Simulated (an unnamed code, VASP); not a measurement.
**Cross-check of BaO between VASP and the unnamed code**

Aim: how closely do two programs agree when they are given the same cell, functional and k mesh? The structure shown is the end of the unnamed-code relaxation below.

Method: plane waves, with VASP 6.6.1 beside it; HSE06, in the unnamed code.

### Step 1. Set-up

The structure is cubic, space group Fm-3m (No. 225). Conventional cell: a = 5.531 Å, b = 5.531 Å, c = 5.531 Å, α = 90.00°, β = 90.00°, γ = 90.00°. Nearest to Ba lie 6 O at 2.77 Å. Nearest to O lie 6 Ba at 2.77 Å. Farther neighbours and most contacts between anions are not listed.

### Step 2. The unnamed code: relaxation, HSE06

The unnamed code runs on its PAW soft_1 files.

This run makes the geometry at which the two programs are then compared.

Input file input.yaml:

```yaml
crystal:
  lattice:
    - [0.0, 2.7870147575, 2.7870147575]
    - [2.7870147575, 0.0, 2.7870147575]
    - [2.7870147575, 2.7870147575, 0.0]
  atoms:
    - { symbol: Ba, position: [0.0, 0.0, 0.0] }
    - { symbol: O, position: [0.5, 0.5, 0.5] }
kpoints:
  mp_grid: { grid: [6, 6, 6] }
hamiltonian:
  xc: hse06
  pseudopotentials: { kind: paw, paw: { folder: soft_1 } }
scf:
  occupations: { method: fixed }
output:
  forces: true
  stress: true
  eigenvalues: true
relax:
  adjacent_minimum: "off"
  f_tol: 0.001
  max_steps: 60
  cell: { stress_tol: 0.01 }
```

Launch:

```sh
dft run input.yaml --threads 8 --pin off --max-ram 15360MiB --backend cpu --events-out ev --progress --plain --runs-dir out
```

Numbers of over 12 decimals in the logs are rounded to 6 here.

What it wrote:

```text
Engine: dft, x86_64-unknown-linux-gnu
Pseudopotentials: kind: paw
Pseudopotential: Ba, paw, valence charge 10, recommended cutoff 420 eV (normal), soft_1/Ba.paw
Pseudopotential: O, paw, valence charge 6, recommended cutoff 420 eV (normal), soft_1/O.paw
Functional definition: HSE06
  parameter a = 0.25
  parameter omega = 0.11/bohr
  exchange = pbe_x - a*pbe_x_sr(omega) + a*exact_x_sr(omega)
  correlation = pbe_c
davidson cushion auto → on  (no smearing: the cushion is to keep the highest requested band from converging to the state above it; pin scf.eigensolver.cushion to override)
Crystal: 2 atoms, lattice volume = 43.296 Å³
Basis set: ecut = 420 eV, 869 PW (Γ), exchange–correlation on 54×54×54 points (8 copies of the dense FFT grid, shifted against one another)
Bands: 12, of which v1, the nominal top of the filled ones, is band 8 counted from 1 (7 counted from 0)
Symmetry: 48 space group operations
Space group: Fm-3m (ITA 225), of the structure as read, at distance tolerance 3.5e-5 Å
k-points: 16 of 216
Non-local potential: Ba, projectors of the file, l = 0: 3, l = 1: 2, l = 2: 2, l = 3: 2
Non-local potential: O, projectors of the file, l = 0: 2, l = 1: 2, l = 2: 1
PAW form: soft (Blöchl's): semilocal exchange-correlation on the pseudo side does not see the compensation charge
PAW frozen core: Ba, regenerated for the run's functional, and the local potential with it (the file was generated under x = pbe(κ = 0.804, μ = 0.219515), c = pbe(β = 0.066725))
PAW frozen core: O, regenerated for the run's functional, and the local potential with it (the file was generated under x = pbe(κ = 0.804, μ = 0.219515), c = pbe(β = 0.066725))
PAW one-centre angular grid: Ba, 194 points (default); XC on 64 Gauss nodes
PAW one-centre angular grid: O, 110 points (default); XC on 96 Gauss nodes
Initial density: superposition of atomic densities (chi_scale 0.1, normalization cell, long waves kept (reshape's long-wave potential 0.00 eV rms))
Initial wavefunctions: pseudopotential atomic-orbital guess
Functional: x = pbe(κ = 0.804, μ = 0.219515), c = pbe(β = 0.066725), warm-up for x = pbe(κ = 0.804, μ = 0.219515) + 0.25 (exact − pbe) at short range (hse, ω = 0.207870 Å⁻¹), c = pbe(β = 0.066725); HSE06 as pw.x's `hse` composes it (authors' and Libxc's form: `xc: wpbeh`)
SCF iter   1: F=—  HF=-6520.244883 eV  |F-HF|=—  |Δ(HF+E_count)|=         —  Δρ=9.73e-2  dr2=3.62e0  ethr=1.00e-1  ⟨swp⟩=6.4  Hψ=742  notcnv=0
preconditioner: auto → none  [insulator: Δε(μ)=0.842 eV  Ē_g=12.871 eV  n_scr=14 (ndim 8)  ℏωp=21.1 eV  f_vac=0.000]
SCF iter   2: F=—  HF=-6520.772976 eV  |F-HF|=—  |Δ(HF+E_count)|=   5.28e-1  Δρ=1.07e-1  dr2=5.04e0  ethr=2.26e-2  ⟨swp⟩=4.4  Hψ=605  notcnv=0  defer=3
iter 3 solved again at ethr=1.91e-3 eV; its pass at ethr=2.26e-2 eV (dr2=3.06e-1 eV) is discarded
SCF iter   3: F=—  HF=-6519.699447 eV  |F-HF|=—  |Δ(HF+E_count)|=    1.07e0  Δρ=2.13e-2  dr2=2.90e-1  ethr=1.91e-3  ⟨swp⟩=3.6  Hψ=966  notcnv=0  defer=3
SCF iter   4: F=—  HF=-6519.751727 eV  |F-HF|=—  |Δ(HF+E_count)|=   5.23e-2  Δρ=1.87e-2  dr2=2.01e-1  ethr=1.81e-3  ⟨swp⟩=3.5  Hψ=586  notcnv=0
SCF iter   5: F=—  HF=-6519.718120 eV  |F-HF|=—  |Δ(HF+E_count)|=   3.36e-2  Δρ=7.95e-3  dr2=3.83e-2  ethr=1.26e-3  ⟨swp⟩=2.1  Hψ=450  notcnv=0
SCF iter   6: F=—  HF=-6519.710539 eV  |F-HF|=—  |Δ(HF+E_count)|=   7.58e-3  Δρ=1.27e-3  dr2=9.20e-4  ethr=2.39e-4  ⟨swp⟩=3.1  Hψ=480  notcnv=0  defer=2
SCF iter   7: F=-6519.710417 eV  HF=-6519.710426 eV  |F-HF|=8.35e-6  |Δ(HF+E_count)|=   1.13e-4  Δρ=1.52e-4  dr2=1.27e-5  ethr=5.75e-6  ⟨swp⟩=5.2  Hψ=639  notcnv=0  defer=13
SCF 1 stopped early in 7 iterations: F = -6519.710417 eV  dr2 = 1.27e-5
  greatest PAW one-centre occupation: 0.956 electrons in one spin orbital (limit 2), on the Ba atom at site 0 (counted from 0), in its partial waves of l = 0
Initial density: handed on by an earlier stage of this run
Initial wavefunctions: those handed on with the density
Functional: x = pbe(κ = 0.804, μ = 0.219515) + 0.25 (exact − pbe) at short range (hse, ω = 0.207870 Å⁻¹), c = pbe(β = 0.066725); HSE06 as pw.x's `hse` composes it (authors' and Libxc's form: `xc: wpbeh`)
Exchange kernel: α = 0.2500, screened, ω = 0.2079 Å⁻¹, Wigner–Seitz truncation, v(0) = 1046.5631 eV·Å³, q-mesh 6×6×6, nearest image of the exchange supercell L = 23.65 Å, pair-density grid 18×18×18, without the augmentation charges, whose exchange is taken in its separable form by FFT convolution over the k-point mesh (sized by the pseudopotential files, 24×24×24 at the most), smooth part of the exact exchange by density-matrix convolution
Frozen-core exchange: fock
SCF iter   1: F=—  HF=-6524.277974 eV  |F-HF|=—  |Δ(HF+E_count)|=         —  Δρ=8.45e-3  dr2=6.00e-2  ethr=7.96e-7  ⟨swp⟩=9.8  Hψ=1277  notcnv=0
[...]
Frozen-core exchange: fock
SCF iter   1: F=—  HF=-6524.272016 eV  |F-HF|=—  |Δ(HF+E_count)|=         —  Δρ=2.13e-6  dr2=1.03e-9  ethr=5.69e-10  ⟨swp⟩=4.4  Hψ=550  notcnv=0
preconditioner: auto → none  [insulator: Δε(μ)=3.301 eV  Ē_g=15.253 eV  n_scr=14 (ndim 8)  ℏωp=21.4 eV  f_vac=0.003]
[...]
SCF 19 converged in 4 iterations: F = -6524.272016 eV  dr2 = 5.00e-14
[...]
Exchange kernel: α = 0.2500, screened, ω = 0.2079 Å⁻¹, Wigner–Seitz truncation, v(0) = 1046.5207 eV·Å³, q-mesh 6×6×6, nearest image of the exchange supercell L = 23.47 Å, pair-density grid 18×18×18, without the augmentation charges, whose exchange is taken in its separable form by FFT convolution over the k-point mesh (sized by the pseudopotential files, 24×24×24 at the most), smooth part of the exact exchange by density-matrix convolution
Frozen-core exchange: fock
iter 1 solved again at ethr=4.78e-11 eV; its pass at ethr=1.00e-1 eV (dr2=7.64e-9 eV) is discarded
SCF iter   1: F=—  HF=-6524.271938 eV  |F-HF|=—  |Δ(HF+E_count)|=         —  Δρ=7.97e-6  dr2=8.73e-9  ethr=4.78e-11  ⟨swp⟩=17.8  Hψ=1819  notcnv=5  reapply=1
preconditioner: auto → none  [insulator: Δε(μ)=3.781 eV  Ē_g=15.790 eV  n_scr=14 (ndim 8)  ℏωp=21.4 eV  f_vac=0.003]
SCF iter   2: F=—  HF=-6524.271938 eV  |F-HF|=—  |Δ(HF+E_count)|=   2.54e-9  Δρ=4.14e-6  dr2=6.21e-9  ethr=4.78e-11  ⟨swp⟩=4.0  Hψ=589  notcnv=0  defer=2
iter 3 solved again at ethr=1.79e-12 eV; its pass at ethr=3.39e-11 eV (dr2=2.86e-10 eV) is discarded
SCF iter   3: F=—  HF=-6524.271938 eV  |F-HF|=—  |Δ(HF+E_count)|=  6.78e-10  Δρ=2.33e-6  dr2=1.24e-9  ethr=1.79e-12  ⟨swp⟩=2.9  Hψ=962  notcnv=0  defer=4
SCF iter   4: F=—  HF=-6524.271938 eV  |F-HF|=—  |Δ(HF+E_count)|=   2.08e-8  Δρ=3.13e-6  dr2=3.46e-9  ethr=1.79e-12  ⟨swp⟩=5.2  Hψ=787  notcnv=0  defer=52
SCF iter   5: F=—  HF=-6524.271938 eV  |F-HF|=—  |Δ(HF+E_count)|=  8.32e-10  Δρ=3.31e-7  dr2=3.32e-11  ethr=1.79e-12  ⟨swp⟩=5.0  Hψ=739  notcnv=0  defer=52
SCF iter   6: F=-6524.271938 eV  HF=-6524.271938 eV  |F-HF|=9.09e-13  |Δ(HF+E_count)|=  5.46e-12  Δρ=3.90e-8  dr2=4.28e-12  ethr=1.00e-12  ⟨swp⟩=10.7  Hψ=812  notcnv=0
SCF 21 stopped early in 6 iterations: F = -6524.271938 eV  dr2 = 4.28e-12
hybrid outer 1: dexx = +2.017e-8 eV, tail = 6.26e-11 eV
Exchange kernel: α = 0.2500, screened, ω = 0.2079 Å⁻¹, Wigner–Seitz truncation, v(0) = 1046.5207 eV·Å³, q-mesh 6×6×6, nearest image of the exchange supercell L = 23.47 Å, pair-density grid 18×18×18, without the augmentation charges, whose exchange is taken in its separable form by FFT convolution over the k-point mesh (sized by the pseudopotential files, 24×24×24 at the most), smooth part of the exact exchange by density-matrix convolution
Frozen-core exchange: fock
SCF iter   1: F=—  HF=-6524.271938 eV  |F-HF|=—  |Δ(HF+E_count)|=         —  Δρ=4.63e-7  dr2=6.87e-11  ethr=1.95e-12  ⟨swp⟩=15.3  Hψ=1131  notcnv=0
SCF iter   2: F=-6524.271938 eV  HF=-6524.271938 eV  |F-HF|=1.82e-12  |Δ(HF+E_count)|=  1.82e-11  Δρ=2.99e-8  dr2=4.15e-13  ethr=1.00e-12  ⟨swp⟩=2.1  Hψ=449  notcnv=0
SCF 22 converged in 2 iterations: F = -6524.271938 eV  dr2 = 4.15e-13
  Residual-converged pass: ⟨swp⟩=4.8  Hψ=565  notcnv=0  max |occ|·‖R‖ = 9.1e-9 eV (tolerance 1.0e-8 eV)  dr2=9.28e-14  dr2_onsite=2.74e-15  max |Δocc| = 0.0e0
hybrid outer 2: dexx = +1.080e-12 eV, tail = 8.69e-13 eV, Δε = 3.34e-6 eV (about 4.10e-7 eV left of the loop's levels)
relax step   7: F+E_penalty+E_count = -6524.27193782 eV  Δ(F+E_penalty+E_count) = +7.800e-5 eV  max|allowed force component| = 4.589e-29 eV/Å  Δτ_max = 0.0000 Å  P = -0.002 GPa  Ω = 42.308 Å³  stress off target by 2.27e-3 GPa  SCF on the basis re-selected at this cell (its energy is not comparable with the rows above)  (8 SCF iters)
basis re-selected at this cell: Δ(F+E_penalty+E_count) = +7.800e-5 eV, ΔP = -0.001 GPa vs the last step (what re-selecting the basis moved, of the pressure what is left beyond the Pulay correction that the steps carried, after the strain that the cell walked since its last selection, with what the two solves' SCF thresholds leave and, on support functions, any second-order correction that the steps lacked; it is no m [...]
hybrid SCF converged: 2 outer / 8 inner (+0 warm-up), last move |dexx| = 1.08e-12 eV, tail = 8.69e-13 eV
Stability not checked: this state was not tested for a lower state beside it, because the functional holds exact exchange (a hybrid, or Hartree-Fock), whose exchange loop this test does not read (fock_operator; see scf.lower_state_search)
Free energy (F): -6524.271938 eV
Frozen-core exchange: fock
Harris-Foulkes:  -6524.271938 eV  (|F-HF|=1.82e-12)
Internal energy: -6524.271938 eV  (E = F + TS)
E sigma→0 (E₀):  -6524.271938 eV
Fermi energy:    7.706448 eV
--- Per-component energies (eV) ---
  E_band       = -37.919344
  E_kinetic    = 329.999167
  E_local      = -585.038843  (includes V_loc(G=0)·N_el)
  E_nonlocal   = 143.920163
  E_hartree    = 202.467443
  E_xc         = -217.528678
  E_vxc        = -177.740092  (∫ρ·V_xc dr)
  E_exx        = -38.292857  (= α·E_x^exact, valence–valence)
  E_paw        = -5377.778577  (= ΣΔE_a)
  E_vpaw       = -77.409636  (= ΣTr[D̂ρ^β])
  E_aug_tail   = 0.000735  (compensation charges beyond the density's cutoff)
  E_ewald      = -981.845599
  E_core_change = -0.174891  (= ΣΔE_core)
  E_smearing   = -0.000000  (= −TS)
  E_closure    = -0.000001  (closes the sum)
  Σ components = -6524.271938   (vs F -6524.271938, Δ=-9.09e-13)
--- Forces (eV/Å), atoms counted from 1 ---
  atom   1  Ba     0.00000000     0.00000000    -0.00000000
  atom   2  O     -0.00000000    -0.00000000     0.00000000
  max |Σ_I F_I| component: 8.49e-29 eV/Å
--- Stress (GPa, compression-positive) ---
       -0.002270      -0.000000      -0.000000
       -0.000000      -0.002270      -0.000000
        0.000000      -0.000000      -0.002270
  P = ⅓ Tr σ = -0.0023 GPa (-0.023 kbar)
--- Band table (eV; the first three rows and the last of 16) ---
  k-point 0: bands = [... 4 lower, -3.0243, 7.1967, 7.1967, 7.1967, 12.6568, 13.8727, 13.8727, 13.8727]
  k-point 1: bands = [... 4 lower, -3.0530, 6.7032, 6.8834, 6.8834, 13.4745, 13.8651, 14.3676, 14.3676]
  k-point 2: bands = [... 4 lower, -3.1086, 5.9414, 6.3373, 6.3373, 13.6952, 15.6163, 15.6163, 15.9825]
  k-point 15: bands = [... 4 lower, -3.2532, 6.5139, 7.4259, 7.5757, 12.2977, 15.2674, 15.9687, 18.8895]
--- Relaxed structure (5 steps of the walk, 4 accepted, 2 SCFs on fresh bases) ---
  F+E_penalty+E_count = -6524.27193782 eV   max|allowed force component| = 4.589e-29 eV/Å   (the final SCF, on the basis selected at the relaxed cell)
  cell:  # Å, volume = 42.3081 Å³
    - [0, 2.765655, 2.765655]
    - [2.765655, 0, 2.765655]
    - [2.765655, 2.765655, 0]
  atoms:
    - { symbol: Ba, position: [0, 0, 0] }
    - { symbol: O, position: [0.500000, 0.500000, 0.500000] }
```

Elapsed: 71 s, on 8 threads of Intel Xeon at 2.70GHz, shared host; peak memory 1.4 GiB.

(Part 1 of 2 ends here.)

[Lines on the potential files, build, host, timing and source positions are cut from VASP's logs without a mark.]

[Logs are printed without paths, hosts, clocks, repeated set-up lines and the standing remarks that a program may print on its own settings, such as how far it seeks lower states.]

[Hosts, paths, dates, database ids (printed as entryN), source tags and the programs' standing remarks are cut or masked in the printed files.]

[VASP runs that did not converge can be left out without a line of their own.]
